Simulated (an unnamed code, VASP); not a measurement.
**SrTiO3 (Tausonite) in two plane-wave programs**

Wanted: the spread between two codes on one cell, functional and k mesh. The cell comes out of the VASP series on this material, whose earlier steps may have relaxed, scaled or displaced it; both programs get it as it stands.

Main program and level: unnamed code; plane waves, with VASP 6.6.1 beside it; band structure at PBEsol and single point at PBEsol.

### 1. The structure

It takes space group Pm-3m (No. 221, cubic). The conventional cell has a = 3.896 Å, b = 3.896 Å, c = 3.896 Å, α = 90.00°, β = 90.00°, γ = 90.00°. Nearest to Sr lie 12 O at 2.75 Å. Nearest to Ti lie 6 O at 1.95 Å. O has 2 Ti at 1.95 Å and 4 Sr at 2.75 Å nearest. Farther neighbours and most contacts between anions are not listed.

### 2. The unnamed code: band structure, PBEsol

The unnamed code runs on its default PAW (the set named soft_2) files.

Levels along a path test the potential and the projectors away from the mesh points.

The input, input.yaml:

```yaml
crystal:
  lattice:
    - [3.895938983, 0.0, 0.0]
    - [0.0, 3.895938983, 0.0]
    - [0.0, 0.0, 3.895938983]
  atoms:
    - { symbol: Sr, position: [0.5, 0.5, 0.5] }
    - { symbol: Ti, position: [0.0, 0.0, 0.0] }
    - { symbol: O, position: [0.5, 0.0, 0.0] }
    - { symbol: O, position: [0.0, 0.5, 0.0] }
    - { symbol: O, position: [0.0, 0.0, 0.5] }
hamiltonian:
  xc: pbesol
  pseudopotentials: { kind: paw }
kpoints:
  mp_grid: { grid: [6, 6, 6] }
  band_path:
    path:
      - [0.0, 0.0, 0.0]
      - [0.0, 0.1, 0.0]
      - [0.0, 0.2, 0.0]
      - [0.0, 0.3, 0.0]
      - [0.0, 0.43333, 0.0]
      - [0.0, 0.5, 0.0]
      - [0.1, 0.5, 0.0]
      - [0.2, 0.5, 0.0]
      - [0.33333, 0.5, 0.0]
      - [0.43333, 0.5, 0.0]
      - [0.5, 0.5, 0.0]
      - [0.36667, 0.36667, 0.0]
      - [0.26667, 0.26667, 0.0]
      - [0.16667, 0.16667, 0.0]
      - [0.06667, 0.06667, 0.0]
      - [0.03333, 0.03333, 0.03333]
      - [0.13333, 0.13333, 0.13333]
      - [0.23333, 0.23333, 0.23333]
      - [0.33333, 0.33333, 0.33333]
      - [0.46667, 0.46667, 0.46667]
      - [0.5, 0.5, 0.5]
      - [0.46667, 0.5, 0.46667]
      - [0.36667, 0.5, 0.36667]
      - [0.23333, 0.5, 0.23333]
      - [0.13333, 0.5, 0.13333]
      - [0.03333, 0.5, 0.03333]
      - [0.5, 0.5, 0.03333]
      - [0.5, 0.5, 0.16667]
      - [0.5, 0.5, 0.26667]
      - [0.5, 0.5, 0.36667]
      - [0.5, 0.5, 0.5]
    npoints: 1
scf:
  occupations: { method: gaussian, width: 0.05 }
  n_extra_bands: 8
output:
  forces: true
  stress: true
  eigenvalues: true
  write_density: true
  write_potential: true
  elf: true
  volumetric_format: npy
```

Launch:

```console
$ dft run input.yaml --threads 2 --pin off --max-ram 4608MiB --backend cpu --events-out ev --progress --plain --runs-dir out
```

Numbers of over 12 decimals in the logs are rounded to 6 here.

The program printed:

```text
scf.n_extra_bands = 8 over 20 filled bands (N_el = 40.0): the run solves 28 bands
Engine: dft, aarch64-unknown-linux-gnu
Pseudopotentials: kind: paw
Pseudopotential: Sr, paw, valence charge 10, recommended cutoff 420 eV (normal), Sr.paw
Pseudopotential: Ti, paw, valence charge 12, recommended cutoff 420 eV (normal), Ti.paw
Pseudopotential: O, paw, valence charge 6, recommended cutoff 420 eV (normal), O.paw
Functional definition: PBEsol
  exchange = pbesol_x
  correlation = pbesol_c
Crystal: 5 atoms, lattice volume = 59.134 Å³
Basis set: ecut = 420 eV, 1189 PW (Γ), exchange–correlation on 54×54×54 points (8 copies of the dense FFT grid, shifted against one another)
Bands: 28, of which v1, the nominal top of the filled ones, is band 20 counted from 1 (19 counted from 0)
Symmetry: 48 space group operations
Space group: Pm-3m (ITA 221), of the structure as read, at distance tolerance 3.9e-5 Å
k-points: 20 of 216
Non-local potential: Sr, projectors of the file, l = 0: 3, l = 1: 2, l = 2: 2
Non-local potential: Ti, projectors of the file, l = 0: 3, l = 1: 2, l = 2: 3, l = 3: 1
Non-local potential: O, projectors of the file, l = 0: 2, l = 1: 2, l = 2: 1
PAW form: soft (Blöchl's): semilocal exchange-correlation on the pseudo side does not see the compensation charge
PAW frozen core: Sr, regenerated for the run's functional, and the local potential with it (the file was generated under x = pbe(κ = 0.804, μ = 0.219515), c = pbe(β = 0.066725))
PAW frozen core: Ti, regenerated for the run's functional, and the local potential with it (the file was generated under x = pbe(κ = 0.804, μ = 0.219515), c = pbe(β = 0.066725))
PAW frozen core: O, regenerated for the run's functional, and the local potential with it (the file was generated under x = pbe(κ = 0.804, μ = 0.219515), c = pbe(β = 0.066725))
PAW one-centre angular grid: Sr, 110 points (default); XC on 64 Gauss nodes
PAW one-centre angular grid: Ti, 590 points (default); XC on 64 Gauss nodes
PAW one-centre angular grid: O, 110 points (default); XC on 64 Gauss nodes
Initial density: superposition of atomic densities (neutral atoms: chi_scale 0, normalization atom), corrected by the library's trained network
Initial wavefunctions: pseudopotential atomic-orbital guess
Functional: x = pbesol(κ = 0.804, μ = 0.123457), c = pbesol(β = 0.046)
SCF iter   1: F=—  HF=-7657.271482 eV  |F-HF|=—  |Δ(HF+E_count)|=         —  Δρ=1.64e-2  dr2=1.32e-1  ethr=1.77e-3  ⟨swp⟩=7.0  Hψ=2823  notcnv=0  defer=4
preconditioner: auto → Resta (q_TF=auto, 2.556 Å⁻¹)  ε∞=4.9  [insulator: Δε(μ)=1.646 eV  Ē_g=13.391 eV  σ=0.050 eV  W_gap=1.00  n_scr=18 (ndim 8)  ℏωp=26.4 eV  f_vac=0.000  D(μ)=0.00/eV (n_scr^D=0)  ε∞_Penn≈4.9]
SCF iter   2: F=—  HF=-7657.245192 eV  |F-HF|=—  |Δ(HF+E_count)|=   2.63e-2  Δρ=5.67e-3  dr2=2.06e-2  ethr=3.31e-4  ⟨swp⟩=2.1  Hψ=938  notcnv=0  defer=59
SCF iter   3: F=—  HF=-7657.241532 eV  |F-HF|=—  |Δ(HF+E_count)|=   3.66e-3  Δρ=1.31e-3  dr2=1.04e-3  ethr=5.14e-5  ⟨swp⟩=2.0  Hψ=690  notcnv=0  defer=60
SCF iter   4: F=—  HF=-7657.241372 eV  |F-HF|=—  |Δ(HF+E_count)|=   1.60e-4  Δρ=2.27e-4  dr2=2.93e-5  ethr=2.61e-6  ⟨swp⟩=2.2  Hψ=632  notcnv=0  defer=60
SCF iter   5: F=—  HF=-7657.241615 eV  |F-HF|=—  |Δ(HF+E_count)|=   2.44e-4  Δρ=4.45e-5  dr2=6.32e-7  ethr=7.33e-8  ⟨swp⟩=2.0  Hψ=788  notcnv=0  defer=60
SCF iter   6: F=-7657.241616 eV  HF=-7657.241616 eV  |F-HF|=2.35e-8  |Δ(HF+E_count)|=   4.47e-7  Δρ=1.08e-5  dr2=8.24e-8  ethr=2.50e-10  ⟨swp⟩=14.6  Hψ=4451  notcnv=0
SCF 1 converged in 6 iterations: F = -7657.241616 eV  dr2 = 8.24e-8
  greatest PAW one-centre occupation: 0.999 electrons in one spin orbital (limit 2), on the Ti atom at site 1 (counted from 0), in its partial waves of l = 0
NSCF: frozen V_eff on 31 k-points
SCF converged after 6 iterations
Free energy (F): -7657.241616 eV
Harris-Foulkes:  -7657.241616 eV  (|F-HF|=2.35e-8)
Internal energy: -7657.241616 eV  (E = F + TS)
E sigma→0 (E₀):  -7657.241616 eV
Fermi energy:    10.874034 eV
--- Per-component energies (eV) ---
  E_band       = -204.202216
  E_kinetic    = 1045.768414
  E_local      = -2371.720048  (includes V_loc(G=0)·N_el)
  E_nonlocal   = 351.454343
  E_hartree    = 826.954868
  E_xc         = -490.917493
  E_vxc        = -568.878547  (∫ρ·V_xc dr)
  E_paw        = -4121.142180  (= ΣΔE_a)
  E_vpaw       = -314.754814  (= ΣTr[D̂ρ^β])
  E_aug_tail   = 0.007600  (compensation charges beyond the density's cutoff)
  E_ewald      = -2898.026714
  E_core_change = 0.379595  (= ΣΔE_core)
  E_smearing   = -0.000000  (= −TS)
  E_closure    = 0.000000  (closes the sum)
  Σ components = -7657.241616   (vs F -7657.241616, Δ=0.00e0)
--- Forces (eV/Å), atoms counted from 1 ---
  atom   1  Sr     0.00000000     0.00000000     0.00000000
  atom   2  Ti     0.00000000     0.00000000     0.00000000
  atom   3  O      0.00000000    -0.00000000     0.00000000
  atom   4  O      0.00000000     0.00000000     0.00000000
  atom   5  O      0.00000000     0.00000000     0.00000000
  max |Σ_I F_I| component: 2.13e-29 eV/Å
--- Stress (GPa, compression-positive) ---
       -0.684711       0.000000      -0.000000
        0.000000      -0.684711       0.000000
       -0.000000       0.000000      -0.684711
  P = ⅓ Tr σ = -0.6847 GPa (-6.847 kbar)
--- Band table (eV; the first three rows and the last of 20) ---
  k-point 0: bands = [... 16 lower, 8.7499, 9.6080, 9.6080, 9.6080, 11.7961, 11.7961, 11.7961, 14.3793, ... 4 higher]
  k-point 1: bands = [... 16 lower, 8.5114, 8.8340, 9.4549, 9.4549, 11.8385, 12.3913, 12.3913, 14.3872, ... 4 higher]
  k-point 2: bands = [... 16 lower, 7.8185, 8.0962, 9.2864, 9.2864, 11.9267, 13.3552, 13.3552, 14.3952, ... 4 higher]
  k-point 19: bands = [... 16 lower, 6.1650, 9.9520, 9.9520, 9.9520, 14.4919, 14.4919, 14.4919, 16.8744, ... 4 higher]
```

Wall time 2.6 s (2 threads of Arm Neoverse V2, shared host); peak memory 0.34 GiB.

### 3. VASP: band structure, PBEsol

The same cell, functional, mesh and smearing now go to VASP, with its own data sets and cutoff.

Lines of VASP's logs that name or quote its potential files are left out.

The input, INCAR:

```
SYSTEM = SrTiO3
PREC = Accurate
ENCUT = 520
EDIFF = 1E-06
NELM = 100
ISMEAR = 0
SIGMA = 0.05
LREAL = .FALSE.
ALGO = Normal
GGA = PS
NBANDS = 35
LASPH = .TRUE.
LORBIT = 11
LWAVE = .FALSE.
LCHARG = .FALSE.
KPAR = 4
```

The input, POSCAR:

```
SrTiO3
1.0
    3.8959389830      0.0000000000      0.0000000000
    0.0000000000      3.8959389830      0.0000000000
    0.0000000000      0.0000000000      3.8959389830
Sr Ti O
1 1 3
Direct
    0.5000000000      0.5000000000      0.5000000000
    0.0000000000      0.0000000000      0.0000000000
    0.5000000000      0.0000000000      0.0000000000
    0.0000000000      0.5000000000      0.0000000000
    0.0000000000      0.0000000000      0.5000000000
```

The input, KPOINTS:

```
Automatic mesh
0
Gamma
6 6 6
0 0 0
```

The input, KPOINTS_OPT:

```
Line mode
16
Line-mode
Reciprocal
  0.00000000   0.00000000   0.00000000 GAMMA
  0.00000000   0.50000000   0.00000000 X

  0.00000000   0.50000000   0.00000000 X
  0.50000000   0.50000000   0.00000000 M

  0.50000000   0.50000000   0.00000000 M
  0.00000000   0.00000000   0.00000000 GAMMA

  0.00000000   0.00000000   0.00000000 GAMMA
  0.50000000   0.50000000   0.50000000 R

  0.50000000   0.50000000   0.50000000 R
  0.00000000   0.50000000   0.00000000 X

  0.50000000   0.50000000   0.00000000 M
  0.50000000   0.50000000   0.50000000 R
```

Potentials, in the order of the species: Sr_sv, Ti_sv and O (PBE family, release 64).

Launch:

```console
$ mpirun -np 4 vasp_std
```

The program printed:

```text
[banner, memory and clock lines left out]
running    4 mpi-ranks, on    1 nodes
 distrk:  each k-point on    1 cores,    4 groups
 distr:  one band on    1 cores,    1 groups

 POSCAR found type information on POSCAR SrTiO
 POSCAR found :  3 types and       5 ions
|                                                                             |
|               ----> ADVICE to this user running VASP <----                  |
|                                                                             |
|     You enforced a specific xc type in the INCAR file but a different       |
|     [... a line on the potential file left out ...]
|     I HOPE YOU KNOW WHAT YOU ARE DOING!                                     |
|                                                                             |

 LDA part: xc-table for (Slater+PW92), standard interpolation
 POSCAR, INCAR and KPOINTS ok, starting setup
 FFT: planning ... GRIDC
 FFT: planning ... GRID_SOFT
 FFT: planning ... GRID
 WAVECAR not read
 entering main loop
       N       E                     dE             d eps       ncg     rms          rms(c)
DAV:   1     0.385625075518E+03    0.38563E+03   -0.19625E+04  1400   0.123E+03
DAV:   2    -0.135439965274E+02   -0.39917E+03   -0.37167E+03  1529   0.360E+02
DAV:   3    -0.494539372488E+02   -0.35910E+02   -0.35274E+02  1734   0.110E+02
DAV:   4    -0.516058470079E+02   -0.21519E+01   -0.21422E+01  2093   0.211E+01
DAV:   5    -0.516277827846E+02   -0.21936E-01   -0.21926E-01  1719   0.218E+00    0.271E+01
DAV:   6    -0.423710200401E+02    0.92568E+01   -0.26000E+01  1740   0.507E+01    0.155E+01
DAV:   7    -0.421218352531E+02    0.24918E+00   -0.43785E+00  1606   0.162E+01    0.111E+01
DAV:   8    -0.422704162791E+02   -0.14858E+00   -0.17278E+00  1660   0.131E+01    0.497E+00
DAV:   9    -0.420293071028E+02    0.24111E+00   -0.56383E-01  1581   0.685E+00    0.144E+00
DAV:  10    -0.420214481869E+02    0.78589E-02   -0.24927E-02  1789   0.115E+00    0.772E-01
DAV:  11    -0.420158504343E+02    0.55978E-02   -0.14523E-02  1683   0.125E+00    0.150E-01
DAV:  12    -0.420158664335E+02   -0.15999E-04   -0.76767E-04  1628   0.188E-01    0.660E-02
DAV:  13    -0.420158725410E+02   -0.61075E-05   -0.14086E-04  2075   0.802E-02    0.372E-02
DAV:  14    -0.420158672225E+02    0.53185E-05   -0.23038E-05  1793   0.487E-02    0.690E-03
DAV:  15    -0.420158670497E+02    0.17282E-06   -0.20691E-06  1500   0.864E-03
   1 F= -.42015867E+02 E0= -.42015867E+02  d E =-.616228E-22
 Start KPOINTS_OPT (optional k-point list driver)
k-point batch [1-20\96]
       N       E                     dE             ncg
DAV:   1    -0.642763434704E+03   -0.11749E+05     1403
DAV:   2    -0.794383687336E+04   -0.73011E+04     1547
DAV:   3    -0.863101333585E+04   -0.68718E+03     1750
DAV:   4    -0.866036331273E+04   -0.29350E+02     2048
DAV:   5    -0.866118798576E+04   -0.82467E+00     1773
DAV:   6    -0.866119330638E+04   -0.53206E-02     1838
DAV:   7    -0.866119338549E+04   -0.79106E-04     1740
DAV:   8    -0.866119338650E+04   -0.10092E-05     1267
DAV:   9    -0.866119338657E+04   -0.74018E-07     1175
[...]
k-point batch [81-96\96]
       N       E                     dE             ncg
DAV:   1     0.362552941284E+04   -0.23495E+05     1120
DAV:   2    -0.249954822437E+04   -0.61251E+04     1224
DAV:   3    -0.309100678937E+04   -0.59146E+03     1524
DAV:   4    -0.311880391940E+04   -0.27797E+02     1545
DAV:   5    -0.311936801590E+04   -0.56410E+00     1418
DAV:   6    -0.311937647382E+04   -0.84579E-02     1545
DAV:   7    -0.311937662287E+04   -0.14905E-03     1402
DAV:   8    -0.311937662569E+04   -0.28234E-05     1004
DAV:   9    -0.311937662584E+04   -0.14470E-06      911
```

From OUTCAR (step 3):

```text
ion  position               nearest neighbor table
   1  0.500  0.500  0.500-   3 2.75   4 2.75   5 2.75   3 2.75   4 2.75   3 2.75   5 2.75   3 2.75
                             4 2.75   5 2.75   4 2.75   5 2.75   2 3.37   2 3.37   2 3.37   2 3.37
   2  0.000  0.000  0.000-   3 1.95   4 1.95   5 1.95   5 1.95   4 1.95   3 1.95   1 3.37   1 3.37
                             1 3.37   1 3.37   1 3.37   1 3.37   1 3.37   1 3.37
   3  0.500  0.000  0.000-   2 1.95   2 1.95   1 2.75   1 2.75   1 2.75   1 2.75
   4  0.000  0.500  0.000-   2 1.95   2 1.95   1 2.75   1 2.75   1 2.75   1 2.75
   5  0.000  0.000  0.500-   2 1.95   2 1.95   1 2.75   1 2.75   1 2.75   1 2.75

  LATTYP: Found a simple cubic cell.
 ALAT       =     3.8959389830

 Subroutine GETGRP returns: Found 48 space group operations
 (whereof 48 operations were pure point group operations)

The static configuration has the point symmetry O_h .

 Found     20 irreducible k-points:

   k-points           NKPTS =     20   k-points in BZ     NKDIM =     20   number of bands    NBANDS=     35

   dimension x,y,z NGX =    30 NGY =   30 NGZ =   30
   dimension x,y,z NGXF=    60 NGYF=   60 NGZF=   60

   ENCUT  =  520.0 eV  38.22 Ry    6.18 a.u.   7.24  7.24  7.24*2*pi/ulx,y,z

   NELECT =      40.0000    total number of electrons

 k-points in reciprocal lattice and weights: Automatic mesh
   0.00000000  0.00000000  0.00000000       0.005
   0.16666667  0.00000000  0.00000000       0.028
   0.33333333  0.00000000  0.00000000       0.028
   0.50000000  0.00000000  0.00000000       0.014
   0.16666667  0.16666667  0.00000000       0.056
   0.33333333  0.16666667  0.00000000       0.111
   0.50000000  0.16666667  0.00000000       0.056
   0.33333333  0.33333333  0.00000000       0.056
   0.50000000  0.33333333  0.00000000       0.056
[...]
0.50000000  0.50000000  0.33333333       0.028
   0.50000000  0.50000000  0.50000000       0.005

 average (electrostatic) potential at core
       1 -34.2430       2 -76.1775       3 -69.4544       4 -69.4544       5 -69.4544

 E-fermi :   4.4121

 k-point     1 :       0.0000    0.0000    0.0000
  band No.  band energies     occupation
    ...
     16       2.8843      2.00000
     17       2.8843      2.00000
     18       3.7284      2.00000
     19       3.7284      2.00000
     20       3.7284      2.00000
     21       5.8954      0.00000
     22       5.8954      0.00000
     23       5.8954      0.00000
     24       8.4655      0.00000
     25       8.4655      0.00000
    ...

 k-point     2 :       0.1667    0.0000    0.0000
  band No.  band energies     occupation
    ...
     16       2.5315      2.00000
     17       2.6399      2.00000
     18       2.9546      2.00000
     19       3.5755      2.00000
     20       3.5755      2.00000
     21       5.9389      0.00000
     22       6.4935      0.00000
     23       6.4935      0.00000
     24       8.4738      0.00000
     25       9.2110      0.00000
    ...

 k-point     3 :       0.3333    0.0000    0.0000
  band No.  band energies     occupation
    ...
     16       1.9439      2.00000
     17       1.9439      2.00000
     18       2.2167      2.00000
     19       3.4066      2.00000
     20       3.4066      2.00000
     21       6.0294      0.00000
     22       7.4587      0.00000
     23       7.4587      0.00000
     24       8.4823      0.00000
     25      10.2593      0.00000
    ...

  Total       -0.0010058     -0.0010058     -0.0010058      0.0000000     -0.0000000      0.0000000
  in kB       -0.0272518     -0.0272518     -0.0272518      0.0000000     -0.0000000      0.0000000
  external PRESSURE =      -0.0272518 kB  Pullay stress =       0.0000000 kB

  energy-cutoff  :      520.00
  volume of cell :       59.13
      direct lattice vectors                 reciprocal lattice vectors
     3.895938983  0.000000000  0.000000000     0.256677531  0.000000000  0.000000000
     0.000000000  3.895938983  0.000000000     0.000000000  0.256677531  0.000000000
     0.000000000  0.000000000  3.895938983     0.000000000  0.000000000  0.256677531

 POSITION                                       TOTAL-FORCE (eV/Angst)
 -----------------------------------------------------------------------------------
      1.94797      1.94797      1.94797         0.000000      0.000000      0.000000
      0.00000      0.00000      0.00000         0.000000      0.000000      0.000000
      1.94797      0.00000      0.00000         0.000000      0.000000      0.000000
      0.00000      1.94797      0.00000         0.000000      0.000000      0.000000
      0.00000      0.00000      1.94797         0.000000      0.000000      0.000000
 -----------------------------------------------------------------------------------
    total drift:                               -0.000000     -0.000000      0.000000

  FREE ENERGIE OF THE ION-ELECTRON SYSTEM (eV)
  ---------------------------------------------------
  free  energy   TOTEN  =       -42.0158670497 eV

  energy  without entropy=      -42.0158670497  energy(sigma->0) =      -42.01586705

 total charge
# of ion       s       p       d       tot
------------------------------------------
    1        1.997   5.762   0.208   7.967
    2        2.236   6.332   1.782  10.349
    3        1.560   3.475   0.000   5.035
    4        1.560   3.475   0.000   5.035
    5        1.560   3.475   0.000   5.035
--------------------------------------------------
tot          8.913  22.519   1.990  33.422

[... 3 further parts left out ...]
```

The run ends at a pressure of 0.00 GPa.

### 4. Side by side

Known differences besides the PAW data sets themselves: the cutoff is 420 eV in the unnamed code and 520 eV in VASP; the unnamed code makes its cores anew for this functional, VASP keeps those of its PBE data sets. Total energies have different zeros and are not compared.

The two programs side by side:

| quantity | unnamed code | VASP | difference |
| --- | --- | --- | --- |
| pressure (GPa) | -0.68 | 0.00 | -0.68 |
| gap over the path points (eV) | 1.844 | 1.812 | +0.032 |

Levels at points of the path, from each program's valence-band top (eV; 4 filled, then empty):

| k (reciprocal lattice) | unnamed code | VASP |
| --- | --- | --- |
| 0.000 0.000 0.000 | -1.20 -0.34 -0.34 -0.34 1.84 1.84 1.84 | -1.20 -0.35 -0.35 -0.35 1.81 1.81 1.81 |
| 0.000 0.100 0.000 | -1.30 -0.67 -0.41 -0.41 1.86 2.09 2.09 | -1.29 -0.68 -0.43 -0.43 1.83 2.06 2.06 |
| 0.000 0.200 0.000 | -1.52 -1.36 -0.54 -0.54 1.90 2.64 2.64 | -1.53 -1.37 -0.55 -0.55 1.87 2.61 2.61 |
| 0.000 0.300 0.000 | -1.99 -1.78 -0.64 -0.64 1.96 3.23 3.23 | -2.00 -1.79 -0.65 -0.65 1.93 3.20 3.20 |
| 0.000 0.433 0.000 | -2.36 -2.01 -0.72 -0.72 2.01 3.77 3.77 | -2.36 -2.02 -0.73 -0.73 1.99 3.74 3.74 |
| 0.000 0.500 0.000 | -2.40 -2.04 -0.73 -0.73 2.02 3.84 3.84 | -2.41 -2.05 -0.74 -0.74 1.99 3.81 3.81 |
| 0.100 0.500 0.000 | -2.20 -1.56 -0.96 -0.87 2.23 3.84 3.85 | -2.21 -1.57 -0.97 -0.88 2.21 3.81 3.82 |
| 0.200 0.500 0.000 | -2.02 -1.36 -1.18 -0.92 2.73 3.84 3.90 | -2.03 -1.37 -1.19 -0.93 2.70 3.81 3.87 |
| 0.333 0.500 0.000 | -1.75 -1.58 -1.54 -0.33 3.44 3.85 4.10 | -1.76 -1.59 -1.56 -0.34 3.41 3.82 4.07 |
| 0.433 0.500 0.000 | -1.70 -1.62 -1.59 -0.13 3.78 3.85 4.26 | -1.71 -1.63 -1.60 -0.13 3.75 3.82 4.23 |

Among the levels compared (up to four filled and three empty ones at each point), filled levels agree within 15 meV and empty ones within 32 meV. The unnamed code's pressure holds a Pulay correction of 0.64 GPa; VASP's holds none.

### 5. Further runs

An all-electron run, which needs no data sets, serves as referee.

| run | difference in gap over the path points (eV) |
| --- | --- |
| as above | 0.032 |
| unnamed code's all-electron LAPW method | 0.027 |

The further unnamed-code run took 30 s on 2 threads of Arm Neoverse V2, shared host.

(Part 1 of 2 ends here.)

[Lines on the potential files, build, host, timing and source positions are cut from VASP's logs without a mark.]

[Logs are printed without paths, hosts, clocks, repeated set-up lines and the standing remarks that a program may print on its own settings, such as how far it seeks lower states.]

[Hosts, paths, dates, database ids (printed as entryN), source tags and the programs' standing remarks are cut or masked in the printed files.]
